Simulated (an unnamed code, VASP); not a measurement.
# Te2Au (Calaverite) in two plane-wave programs

Wanted: the spread between two codes on one cell, functional and k mesh.

Main program and level: unnamed code; plane waves, with VASP 6.6.1 beside it; relaxation of cell and atoms at PBE.

### Step 1. Set-up

It takes space group C2/m (No. 12, monoclinic). The conventional cell has a = 7.189 Å, b = 4.407 Å, c = 5.069 Å, α = 90.00°, β = 90.04°, γ = 90.00°. Nearest to Te lie 3 Au at 2.67 to 2.97 Å. Nearest to Au lie 6 Te at 2.67 to 2.97 Å. Farther neighbours and most contacts between anions are not listed.

Coordinates:

```xyz
3
Lattice="3.5945 -2.2035 0.0000 3.5945 2.2035 0.0000 -0.0035 0.0000 5.0690" Properties=species:S:1:pos:R:3 pbc="T T T"
Te    2.2391    0.0000    1.4589
Te    4.9464    0.0000    3.6101
Au    0.0000    0.0000    0.0000
```

### Step 2. VASP: relaxation of cell and atoms, PBE

The relaxed volume is the usual yardstick between codes: its relative difference is about their pressure difference at one cell divided by the bulk modulus.

Lines of VASP's logs that name or quote its potential files are left out.

File INCAR:

```
SYSTEM = Te2Au
PREC = Accurate
ENCUT = 520
EDIFF = 1E-06
NELM = 100
ISMEAR = -1
SIGMA = 0.05
LREAL = .FALSE.
ALGO = Normal
GGA = PE
NBANDS = 17
LORBIT = 11
LWAVE = .FALSE.
LCHARG = .FALSE.
KPAR = 2
IBRION = 2
NSW = 60
ISIF = 3
EDIFFG = -0.01
```

File POSCAR:

```
Te2Au
1.0
    3.5945000000     -2.2035000000      0.0000000000
    3.5945000000      2.2035000000      0.0000000000
   -0.0035388293      0.0000000000      5.0689987647
Te Au
2 1
Direct
    0.3116000000      0.3116000000      0.2878000000
    0.6884000000      0.6884000000      0.7122000000
    0.0000000000      0.0000000000      0.0000000000
```

File KPOINTS:

```
Automatic mesh
0
Gamma
7 7 5
0 0 0
```

PAW data sets: Te and Au (PBE family, release 64).

Launch:

```sh
mpirun -np 2 vasp_std
```

Numbers of over 12 decimals in the logs are rounded to 6 here.

What it wrote:

```text
[banner, memory and clock lines left out]
running    2 mpi-ranks, on    1 nodes
 distrk:  each k-point on    1 cores,    2 groups
 distr:  one band on    1 cores,    1 groups

 POSCAR found type information on POSCAR TeAu
 POSCAR found :  2 types and       3 ions
 LDA part: xc-table for (Slater+PW92), standard interpolation
 POSCAR, INCAR and KPOINTS ok, starting setup
 FFT: planning ... GRIDC
 FFT: planning ... GRID_SOFT
 FFT: planning ... GRID
 WAVECAR not read
 entering main loop
       N       E                     dE             d eps       ncg     rms          rms(c)
DAV:   1     0.110007304620E+03    0.11001E+03   -0.95553E+03  2464   0.112E+03
DAV:   2    -0.586870846255E+01   -0.11588E+03   -0.11305E+03  3149   0.205E+02
DAV:   3    -0.101806658739E+02   -0.43120E+01   -0.42822E+01  2768   0.407E+01
DAV:   4    -0.102392116003E+02   -0.58546E-01   -0.58523E-01  3454   0.508E+00
DAV:   5    -0.102401168682E+02   -0.90527E-03   -0.90525E-03  2974   0.503E-01    0.127E+01
DAV:   6    -0.975002181512E+01    0.49010E+00   -0.36094E+00  2523   0.184E+01    0.957E+00
DAV:   7    -0.969872532223E+01    0.51296E-01   -0.31732E-01  2516   0.580E+00    0.435E+00
DAV:   8    -0.969428241964E+01    0.44429E-02   -0.40766E-02  2685   0.125E+00    0.102E+00
DAV:   9    -0.969232017829E+01    0.19622E-02   -0.87594E-03  2766   0.959E-01    0.350E-01
DAV:  10    -0.969232649830E+01   -0.63200E-05   -0.76277E-04  2943   0.173E-01    0.944E-02
DAV:  11    -0.969231818976E+01    0.83085E-05   -0.66347E-05  2976   0.686E-02    0.324E-02
DAV:  12    -0.969231865349E+01   -0.46374E-06   -0.20055E-05  2907   0.393E-02    0.219E-02
DAV:  13    -0.969231832555E+01    0.32794E-06   -0.16201E-06  2054   0.100E-02
   1 F= -.96923183E+01 E0= -.96861865E+01  d E =-.969232E+01
[... from here on, the cycles between the ionic steps are left out ...]
   2 F= -.97116104E+01 E0= -.97048117E+01  d E =-.192921E-01
   3 F= -.97178320E+01 E0= -.97112051E+01  d E =-.255137E-01
  10 F= -.97432426E+01 E0= -.97390931E+01  d E =-.736675E-03
  11 F= -.97433855E+01 E0= -.97392487E+01  d E =-.879574E-03
  12 F= -.97438378E+01 E0= -.97397335E+01  d E =-.452298E-03
  13 F= -.97444217E+01 E0= -.97403677E+01  d E =-.103615E-02
  14 F= -.97441219E+01 E0= -.97400754E+01  d E =-.736373E-03
  15 F= -.97445431E+01 E0= -.97405082E+01  d E =-.115753E-02
  16 F= -.97448137E+01 E0= -.97407566E+01  d E =-.270641E-03
  17 F= -.97451407E+01 E0= -.97409771E+01  d E =-.597631E-03
  18 F= -.97453630E+01 E0= -.97412273E+01  d E =-.222317E-03
  19 F= -.97454060E+01 E0= -.97412862E+01  d E =-.265321E-03
 curvature:  -1.53 expect dE=-0.176E-03 dE for cont linesearch -0.521E-08
 trial: gam= 0.26065 g(F)=  0.870E-05 g(S)=  0.107E-03 ort = 0.184E-05 (trialstep = 0.868E+00)
 search vector abs. value=  0.184E-03
 bond charge predicted
       N       E                     dE             d eps       ncg     rms          rms(c)
DAV:   1    -0.974591092530E+01   -0.50500E-03   -0.11667E-02  2511   0.848E-01    0.148E-01
DAV:   2    -0.974550717928E+01    0.40375E-03   -0.15238E-03  2667   0.415E-01    0.632E-02
DAV:   3    -0.974546497364E+01    0.42206E-04   -0.87326E-05  2716   0.757E-02    0.370E-02
DAV:   4    -0.974544784170E+01    0.17132E-04   -0.36104E-05  2707   0.318E-02    0.169E-02
DAV:   5    -0.974544599094E+01    0.18508E-05   -0.50047E-06  2769   0.145E-02    0.185E-02
DAV:   6    -0.974544589378E+01    0.97168E-07   -0.54580E-07  1283   0.617E-03
  20 F= -.97454459E+01 E0= -.97413237E+01  d E =-.398913E-04
 trial-energy change:   -0.000040  1 .order   -0.000046   -0.000101    0.000008
 step:   0.7758(harm=  0.8051)  dis= 0.00093  next Energy=    -9.745446 (dE=-0.403E-04)
 reached required accuracy - stopping structural energy minimisation
```

OUTCAR, selected parts (step 2):

```text
ion  position               nearest neighbor table
   1  0.312  0.312  0.288-   3 2.67   3 2.97   3 2.97   2 3.20   2 3.20   2 3.46
   2  0.688  0.688  0.712-   3 2.67   3 2.97   3 2.97   1 3.20   1 3.20   1 3.46
   3  0.000  0.000  0.000-   1 2.67   2 2.67   2 2.97   2 2.97   1 2.97   1 2.97

  LATTYP: Found a base centered monoclinic cell.
 ALAT       =     7.1890000000
 B/A-ratio  =     0.6130198915
 C/A-ratio  =     0.7051050216
 COS(beta)  =    -0.0006981316

 Subroutine GETGRP returns: Found  4 space group operations
 (whereof  4 operations were pure point group operations)

The static configuration has the point symmetry C_2h.

 Found     72 irreducible k-points:

   k-points           NKPTS =     72   k-points in BZ     NKDIM =     72   number of bands    NBANDS=     17

   dimension x,y,z NGX =    32 NGY =   32 NGZ =   40
   dimension x,y,z NGXF=    64 NGYF=   64 NGZF=   80

   ENCUT  =  520.0 eV  38.22 Ry    6.18 a.u.   7.84  7.84  9.42*2*pi/ulx,y,z

   NELECT =      23.0000    total number of electrons

 k-points in reciprocal lattice and weights: Automatic mesh
   0.00000000  0.00000000  0.00000000       0.004
   0.14285714 -0.00000000  0.00000000       0.016
   0.28571429  0.00000000  0.00000000       0.016
   0.42857143 -0.00000000  0.00000000       0.016
   0.14285714  0.14285714  0.00000000       0.008
   0.28571429  0.14285714  0.00000000       0.016
   0.42857143  0.14285714  0.00000000       0.016
  -0.42857143  0.14285714 -0.00000000       0.016
  -0.28571429  0.14285714  0.00000000       0.016
[...]
-0.14285714 -0.28571429  0.40000000       0.016
  -0.14285714 -0.14285714  0.40000000       0.008

 average (electrostatic) potential at core
       1 -87.7127       2 -87.7127       3 -66.7442

 E-fermi :   7.3244

 k-point     1 :       0.0000    0.0000    0.0000
  band No.  band energies     occupation
    ...
      8       3.7514      2.00000
      9       6.5483      2.00000
     10       6.6994      1.99999
     11       7.2642      1.53840
     12       7.3130      1.11323
     13       8.3257      0.00000
     14      10.0456      0.00000
     15      10.6372      0.00000
     16      12.8472      0.00000
     17      13.6143      0.00000

 k-point     2 :       0.1429   -0.0000    0.0000
  band No.  band energies     occupation
    ...
      7       2.9138      2.00000
      8       3.6588      2.00000
      9       5.2046      2.00000
     10       5.8657      2.00000
     11       6.5430      2.00000
     12       8.0573      0.00000
     13       8.9499      0.00000
     14      10.8255      0.00000
     15      11.2011      0.00000
     16      12.5696      0.00000
    ...

 k-point     3 :       0.2857    0.0000    0.0000
  band No.  band energies     occupation
    ...
      7       2.9365      2.00000
      8       3.3558      2.00000
      9       4.3251      2.00000
     10       4.8952      2.00000
     11       5.4174      2.00000
     12       8.0651      0.00000
     13       8.7407      0.00000
     14      10.9883      0.00000
     15      11.8950      0.00000
     16      13.3264      0.00000
    ...

  Total       -0.0001078     -0.0009344     -0.0197904      0.0000000      0.0000000      0.0041390
  in kB       -0.0021534     -0.0186671     -0.3953587      0.0000000      0.0000000      0.0826866
  external PRESSURE =      -0.1387264 kB  Pullay stress =       0.0000000 kB

  energy-cutoff  :      520.00
  volume of cell :       80.20
      direct lattice vectors                 reciprocal lattice vectors
     3.667001897 -2.102509998 -0.018736455     0.136355155 -0.237810998  0.000779774
     3.667001897  2.102509998 -0.018736455     0.136355155  0.237810998  0.000779774
    -0.029744389  0.000000000  5.201250199     0.000982384  0.000000000  0.192267086

 POSITION                                       TOTAL-FORCE (eV/Angst)
 -----------------------------------------------------------------------------------
      2.34271      0.00000      1.49571         0.004999      0.000000      0.004856
      4.96155      0.00000      3.66807        -0.004999      0.000000     -0.004856
      0.00000     -0.00000      0.00000        -0.000000      0.000000      0.000000
 -----------------------------------------------------------------------------------
    total drift:                                0.000000     -0.000000      0.000000

  FREE ENERGIE OF THE ION-ELECTRON SYSTEM (eV)
  ---------------------------------------------------
  free  energy   TOTEN  =        -9.7454458938 eV

  energy  without entropy=       -9.7372014426  energy(sigma->0) =       -9.74132367

 reached required accuracy - stopping structural energy minimisation

 total charge
# of ion       s       p       d       tot
------------------------------------------
    1        1.418   1.800   0.053   3.271
    2        1.418   1.800   0.053   3.271
    3        0.600   0.364   8.684   9.648
--------------------------------------------------
tot          3.437   3.963   8.790  16.190

[... 3 further parts left out ...]
```

This run has no spin polarisation. Its electron count is odd, so without a moment it is a metal by construction. The run keeps the 4 symmetry operations of its start, so it cannot find a distortion of lower symmetry.

### Step 3. The unnamed code: relaxation of cell and atoms, PBE

The unnamed code runs on its default PAW (the set named soft_2) files.

The same cell, functional, mesh and smearing now go to the unnamed code, which takes its cutoff from its data sets.

File input.yaml:

```yaml
crystal:
  lattice:
    - [3.5945, -2.2035, 0.0]
    - [3.5945, 2.2035, 0.0]
    - [-0.0035388293, 0.0, 5.0689987647]
  atoms:
    - { symbol: Te, position: [0.3116, 0.3116, 0.2878] }
    - { symbol: Te, position: [0.6884, 0.6884, 0.7122] }
    - { symbol: Au, position: [0.0, 0.0, 0.0] }
hamiltonian:
  xc: pbe
  pseudopotentials: { kind: paw }
kpoints:
  mp_grid: { grid: [7, 7, 5] }
scf:
  occupations: { method: fermi_dirac, width: 0.05 }
relax:
  f_tol: 0.01
  max_steps: 60
  cell: { stress_tol: 0.05 }
output:
  forces: true
  stress: true
```

Launch:

```sh
dft run input.yaml --threads 4 --pin off --max-ram 9216MiB --backend cpu --events-out ev --progress --plain --runs-dir out
```

What it wrote:

```text
Engine: dft, aarch64-unknown-linux-gnu
Pseudopotentials: kind: paw
Pseudopotential: Te, paw, valence charge 16, recommended cutoff 420 eV (normal), Te.paw
Pseudopotential: Au, paw, valence charge 19, recommended cutoff 420 eV (normal), Au.paw
Functional definition: PBE
  parameter kappa = 0.804
  parameter beta = 0.066725
  exchange = pbe_x(kappa = kappa, mu = beta*pi^2/3)
  correlation = pbe_c(beta = beta)
Crystal: 3 atoms, lattice volume = 80.298 Å³
Basis set: ecut = 420 eV, 1551 PW (Γ), exchange–correlation on 60×60×72 points (8 copies of the dense FFT grid, shifted against one another)
Bands: 31, of which v1, the nominal top of the filled ones, is band 26 counted from 1 (25 counted from 0)
Symmetry: 4 space group operations
Space group: C2/m (ITA 12), of the structure as read, at distance tolerance 4.3e-5 Å
k-points: 72 of 245
Non-local potential: Te, projectors of the file, l = 0: 2, l = 1: 2, l = 2: 2, l = 3: 2
Non-local potential: Au, projectors of the file, l = 0: 3, l = 1: 2, l = 2: 2, l = 3: 1
PAW form: soft (Blöchl's): semilocal exchange-correlation on the pseudo side does not see the compensation charge
PAW one-centre angular grid: Te, 590 points (default); XC on 64 Gauss nodes
PAW one-centre angular grid: Au, 590 points (default); XC on 64 Gauss nodes
Initial density: superposition of atomic densities (neutral atoms: chi_scale 0, normalization atom), corrected by the library's trained network
Initial wavefunctions: pseudopotential atomic-orbital guess
Functional: x = pbe(κ = 0.804, μ = 0.219515), c = pbe(β = 0.066725)
SCF iter   1: F=—  HF=-27109.416866 eV  |F-HF|=—  |Δ(HF+E_count)|=         —  Δρ=1.72e-3  dr2=1.88e-3  ethr=1.77e-3  ⟨swp⟩=7.1  Hψ=9881  notcnv=0
preconditioner: auto → LDOS  [metal: Δε(μ)=0.015 eV  Ē_g=9.283 eV  σ=0.050 eV  W_gap=0.07  n_scr=22 (ndim 8)  ℏωp=19.9 eV  f_vac=0.014  D(μ)=1.45/eV (n_scr^D=8)  β→1.0]
SCF iter   2: F=—  HF=-27109.417452 eV  |F-HF|=—  |Δ(HF+E_count)|=   5.87e-4  Δρ=7.42e-4  dr2=5.29e-4  ethr=3.68e-6  ⟨swp⟩=2.8  Hψ=5067  notcnv=0  defer=8
SCF iter   3: F=—  HF=-27109.417314 eV  |F-HF|=—  |Δ(HF+E_count)|=   1.38e-4  Δρ=2.51e-4  dr2=5.49e-5  ethr=1.04e-6  ⟨swp⟩=2.0  Hψ=3772  notcnv=0  defer=8
SCF iter   4: F=—  HF=-27109.417314 eV  |F-HF|=—  |Δ(HF+E_count)|=   4.73e-8  Δρ=6.55e-5  dr2=3.13e-6  ethr=1.08e-7  ⟨swp⟩=2.0  Hψ=3772  notcnv=0  defer=8
SCF iter   5: F=—  HF=-27109.417315 eV  |F-HF|=—  |Δ(HF+E_count)|=   1.56e-6  Δρ=1.94e-5  dr2=2.31e-7  ethr=6.14e-9  ⟨swp⟩=2.0  Hψ=3792  notcnv=0  defer=8
SCF iter   6: F=-27109.417315 eV  HF=-27109.417315 eV  |F-HF|=1.54e-8  |Δ(HF+E_count)|=   1.15e-7  Δρ=6.43e-6  dr2=3.91e-8  ethr=1.96e-10  ⟨swp⟩=5.0  Hψ=7752  notcnv=0
SCF 1 converged in 6 iterations: F = -27109.417315 eV  dr2 = 3.91e-8
  greatest PAW one-centre occupation: 1.000 electrons in one spin orbital (limit 2), on the Au atom at site 2 (counted from 0), in its partial waves of l = 0
relax step   1: F+E_penalty+E_count = -27109.41731530 eV  Δ(F+E_penalty+E_count) = +0.000e0 eV  max|allowed force component| = 2.239e-1 eV/Å  Δτ_max = 0.0000 Å  P = +1.540 GPa  Ω = 80.298 Å³  (6 SCF iters, dr2 threshold 1.00e-7 eV, accepted)
[... from here on, the SCF cycles and remarks between the steps are left out ...]
relax step   2: F+E_penalty+E_count = -27109.44645402 eV  Δ(F+E_penalty+E_count) = -2.914e-2 eV  max|allowed force component| = 1.358e-1 eV/Å  Δτ_max = 0.0371 Å  P = -1.086 GPa  Ω = 82.978 Å³  energy of the carried Pulay correction = -5.850e-4 eV  (6 SCF iters, dr2 threshold 3.00e-7 eV, accepted)
relax step   3: F+E_penalty+E_count = -27109.45954600 eV  Δ(F+E_penalty+E_count) = -1.309e-2 eV  max|allowed force component| = 6.528e-2 eV/Å  Δτ_max = 0.0236 Å  P = -0.403 GPa  Ω = 81.796 Å³  energy of the carried Pulay correction = -3.294e-4 eV  (5 SCF iters, dr2 threshold 3.00e-7 eV, accepted)
relax step   4: F+E_penalty+E_count = -27109.46609744 eV  Δ(F+E_penalty+E_count) = -6.551e-3 eV  max|allowed force component| = 4.459e-2 eV/Å  Δτ_max = 0.0442 Å  P = +0.234 GPa  Ω = 80.395 Å³  energy of the carried Pulay correction = -2.149e-5 eV  (5 SCF iters, dr2 threshold 3.00e-7 eV, accepted)
relax step   5: F+E_penalty+E_count = -27109.46831420 eV  Δ(F+E_penalty+E_count) = -2.217e-3 eV  max|allowed force component| = 5.397e-2 eV/Å  Δτ_max = 0.0072 Å  P = +0.113 GPa  Ω = 80.593 Å³  energy of the carried Pulay correction = -6.529e-5 eV  (4 SCF iters, dr2 threshold 3.00e-7 eV, accepted)
relax step   6: F+E_penalty+E_count = -27109.46390765 eV  Δ(F+E_penalty+E_count) = +4.407e-3 eV  max|allowed force component| = 9.222e-2 eV/Å  Δτ_max = 0.0897 Å  P = -0.210 GPa  Ω = 80.142 Å³  energy of the carried Pulay correction = +3.453e-5 eV  (6 SCF iters, dr2 threshold 3.00e-7 eV, rejected (line search))
relax step   7: F+E_penalty+E_count = -27109.47008278 eV  Δ(F+E_penalty+E_count) = -1.769e-3 eV  max|allowed force component| = 2.344e-2 eV/Å  Δτ_max = 0.0437 Å  P = -0.292 GPa  Ω = 80.579 Å³  energy of the carried Pulay correction = -6.226e-5 eV  (9 SCF iters, accepted)
relax step   8: F+E_penalty+E_count = -27109.47059155 eV  Δ(F+E_penalty+E_count) = -5.088e-4 eV  max|allowed force component| = 1.006e-2 eV/Å  Δτ_max = 0.0061 Å  P = +0.073 GPa  Ω = 80.205 Å³  energy of the carried Pulay correction = +2.060e-5 eV  (4 SCF iters, dr2 threshold 3.00e-7 eV, accepted)
relax step   9: F+E_penalty+E_count = -27109.47062146 eV  Δ(F+E_penalty+E_count) = -2.991e-5 eV  max|allowed force component| = 1.093e-2 eV/Å  Δτ_max = 0.0053 Å  P = +0.003 GPa  Ω = 80.366 Å³  energy of the carried Pulay correction = -1.506e-5 eV  (5 SCF iters, dr2 threshold 5.31e-8 eV, accepted)
relax step  10: F+E_penalty+E_count = -27109.47064445 eV  Δ(F+E_penalty+E_count) = -2.299e-5 eV  max|allowed force component| = 5.186e-3 eV/Å  Δτ_max = 0.0023 Å  P = -0.014 GPa  Ω = 80.356 Å³  energy of the carried Pulay correction = -1.297e-5 eV  (4 SCF iters, dr2 threshold 7.46e-9 eV, accepted)
relax step  11: F+E_penalty+E_count = -27109.47069493 eV  Δ(F+E_penalty+E_count) = -5.048e-5 eV  max|allowed force component| = 5.135e-3 eV/Å  Δτ_max = 0.0000 Å  P = -0.017 GPa  Ω = 80.356 Å³  stress off target by 3.25e-2 GPa  SCF on the basis re-selected at this cell (its energy is not comparable with the rows above)  (6 SCF iters)
basis re-selected at this cell: Δ(F+E_penalty+E_count) = -5.048e-5 eV, ΔP = -0.003 GPa vs the last step (what re-selecting the basis moved, of the pressure what is left beyond the Pulay correction that the steps carried, after the strain that the cell walked since its last selection, with what the two solves' SCF thresholds leave and, on support functions, any second-order correction that the steps lacked; it is no m [...]
SCF converged after 6 iterations
Free energy (F): -27109.470695 eV
Harris-Foulkes:  -27109.470695 eV  (|F-HF|=1.46e-11)
Internal energy: -27109.462374 eV  (E = F + TS)
E sigma→0 (E₀):  -27109.466534 eV
Entropy (-TS):   -0.008321 eV (-2.774 meV/atom)
Fermi energy:    12.046568 eV
--- Per-component energies (eV) ---
  E_band       = -805.528354
  E_kinetic    = 964.140588
  E_local      = -4692.947736  (includes V_loc(G=0)·N_el)
  E_nonlocal   = -547.930179
  E_hartree    = 2537.362518
  E_xc         = -476.352361
  E_vxc        = -483.187553  (∫ρ·V_xc dr)
  E_paw        = -19030.508123  (= ΣΔE_a)
  E_vpaw       = -1120.329577  (= ΣTr[D̂ρ^β])
  E_aug_tail   = 0.001088  (compensation charges beyond the density's cutoff)
  E_ewald      = -5863.228170
  E_smearing   = -0.008321  (= −TS)
  E_closure    = 0.000000  (closes the sum)
  Σ components = -27109.470695   (vs F -27109.470695, Δ=0.00e0)
--- Forces (eV/Å), atoms counted from 1 ---
  atom   1  Te     0.00094512     0.00000000    -0.00513469
  atom   2  Te    -0.00094512     0.00000000     0.00513469
  atom   3  Au     0.00000000     0.00000000     0.00000000
  max |Σ_I F_I| component: 1.08e-19 eV/Å
--- Stress (GPa, compression-positive) ---
       -0.000969       0.000000       0.006902
        0.000000      -0.032526       0.000000
        0.006902       0.000000      -0.018247
  P = ⅓ Tr σ = -0.0172 GPa (-0.172 kbar)
--- Relaxed structure (10 steps of the walk, 9 accepted, 1 SCFs on fresh bases) ---
  F+E_penalty+E_count = -27109.47069493 eV   max|allowed force component| = 5.135e-3 eV/Å   (the final SCF, on the basis selected at the relaxed cell)
  cell:  # Å, volume = 80.3563 Å³
    - [3.668491, -2.105386, -0.018254]
    - [3.668491, 2.105386, -0.018254]
    - [-0.029353, 1.0275308528003418e-17, 5.202152]
  atoms:
    - { symbol: Te, position: [0.320642, 0.320642, 0.289969] }
    - { symbol: Te, position: [0.679358, 0.679358, 0.710031] }
    - { symbol: Au, position: [0, 0, 0] }
```

Wall time 20 s (4 threads of Arm Neoverse V2, shared host); peak memory 0.49 GiB.

### Step 4. Differences

Known differences besides the PAW data sets themselves: both relaxations stop at a tolerance, which leaves soft axes loose, and VASP keeps its plane-wave basis; the data sets hold 51 valence electrons in the unnamed code (default PAW (the set named soft_2) files) and 23 in VASP; the cutoff is 420 eV in the unnamed code and 520 eV in VASP; VASP leaves aspherical gradient terms in its spheres out (LASPH is not set), the unnamed code keeps them; the unnamed code adds a Pulay correction to the stress that steers its cell, VASP none. Total energies have different zeros and are not compared.

Both answers:

| quantity | unnamed code | VASP | difference |
| --- | --- | --- | --- |
| volume (Å³) | 80.36 | 80.20 | +0.19 % |
| edge a after relaxation, in the typed setting (Å) | 4.230 | 4.227 | +0.07 % |
| edge c after relaxation, in the typed setting (Å) | 5.202 | 5.201 | +0.02 % |

The walks stopped with -0.02 GPa left in the unnamed code and -0.01 GPa in VASP; each walk ends within a tolerance, so the volume difference is uncertain by about these residues over the bulk modulus, most in soft cells.

### Step 5. What came out

```yaml
difference_in_volume_relaxation_of_cell_and_atoms_pbe: 0.19 %
```

What this shows: The difference in volume is 0.19 % (relaxation of cell and atoms, PBE), within the 1.2 % picked in this series as the mark of a large difference, as far as the stopping tolerances let one tell. Differences of this kind measure data sets and numerical settings, not the functional's error against experiment.

[Lines on the potential files, build, host, timing and source positions are cut from VASP's logs without a mark.]

[Logs are printed without paths, hosts, clocks, repeated set-up lines and the standing remarks that a program may print on its own settings, such as how far it seeks lower states.]

[Hosts, paths, dates, database ids (printed as entryN), source tags and the programs' standing remarks are cut or masked in the printed files.]
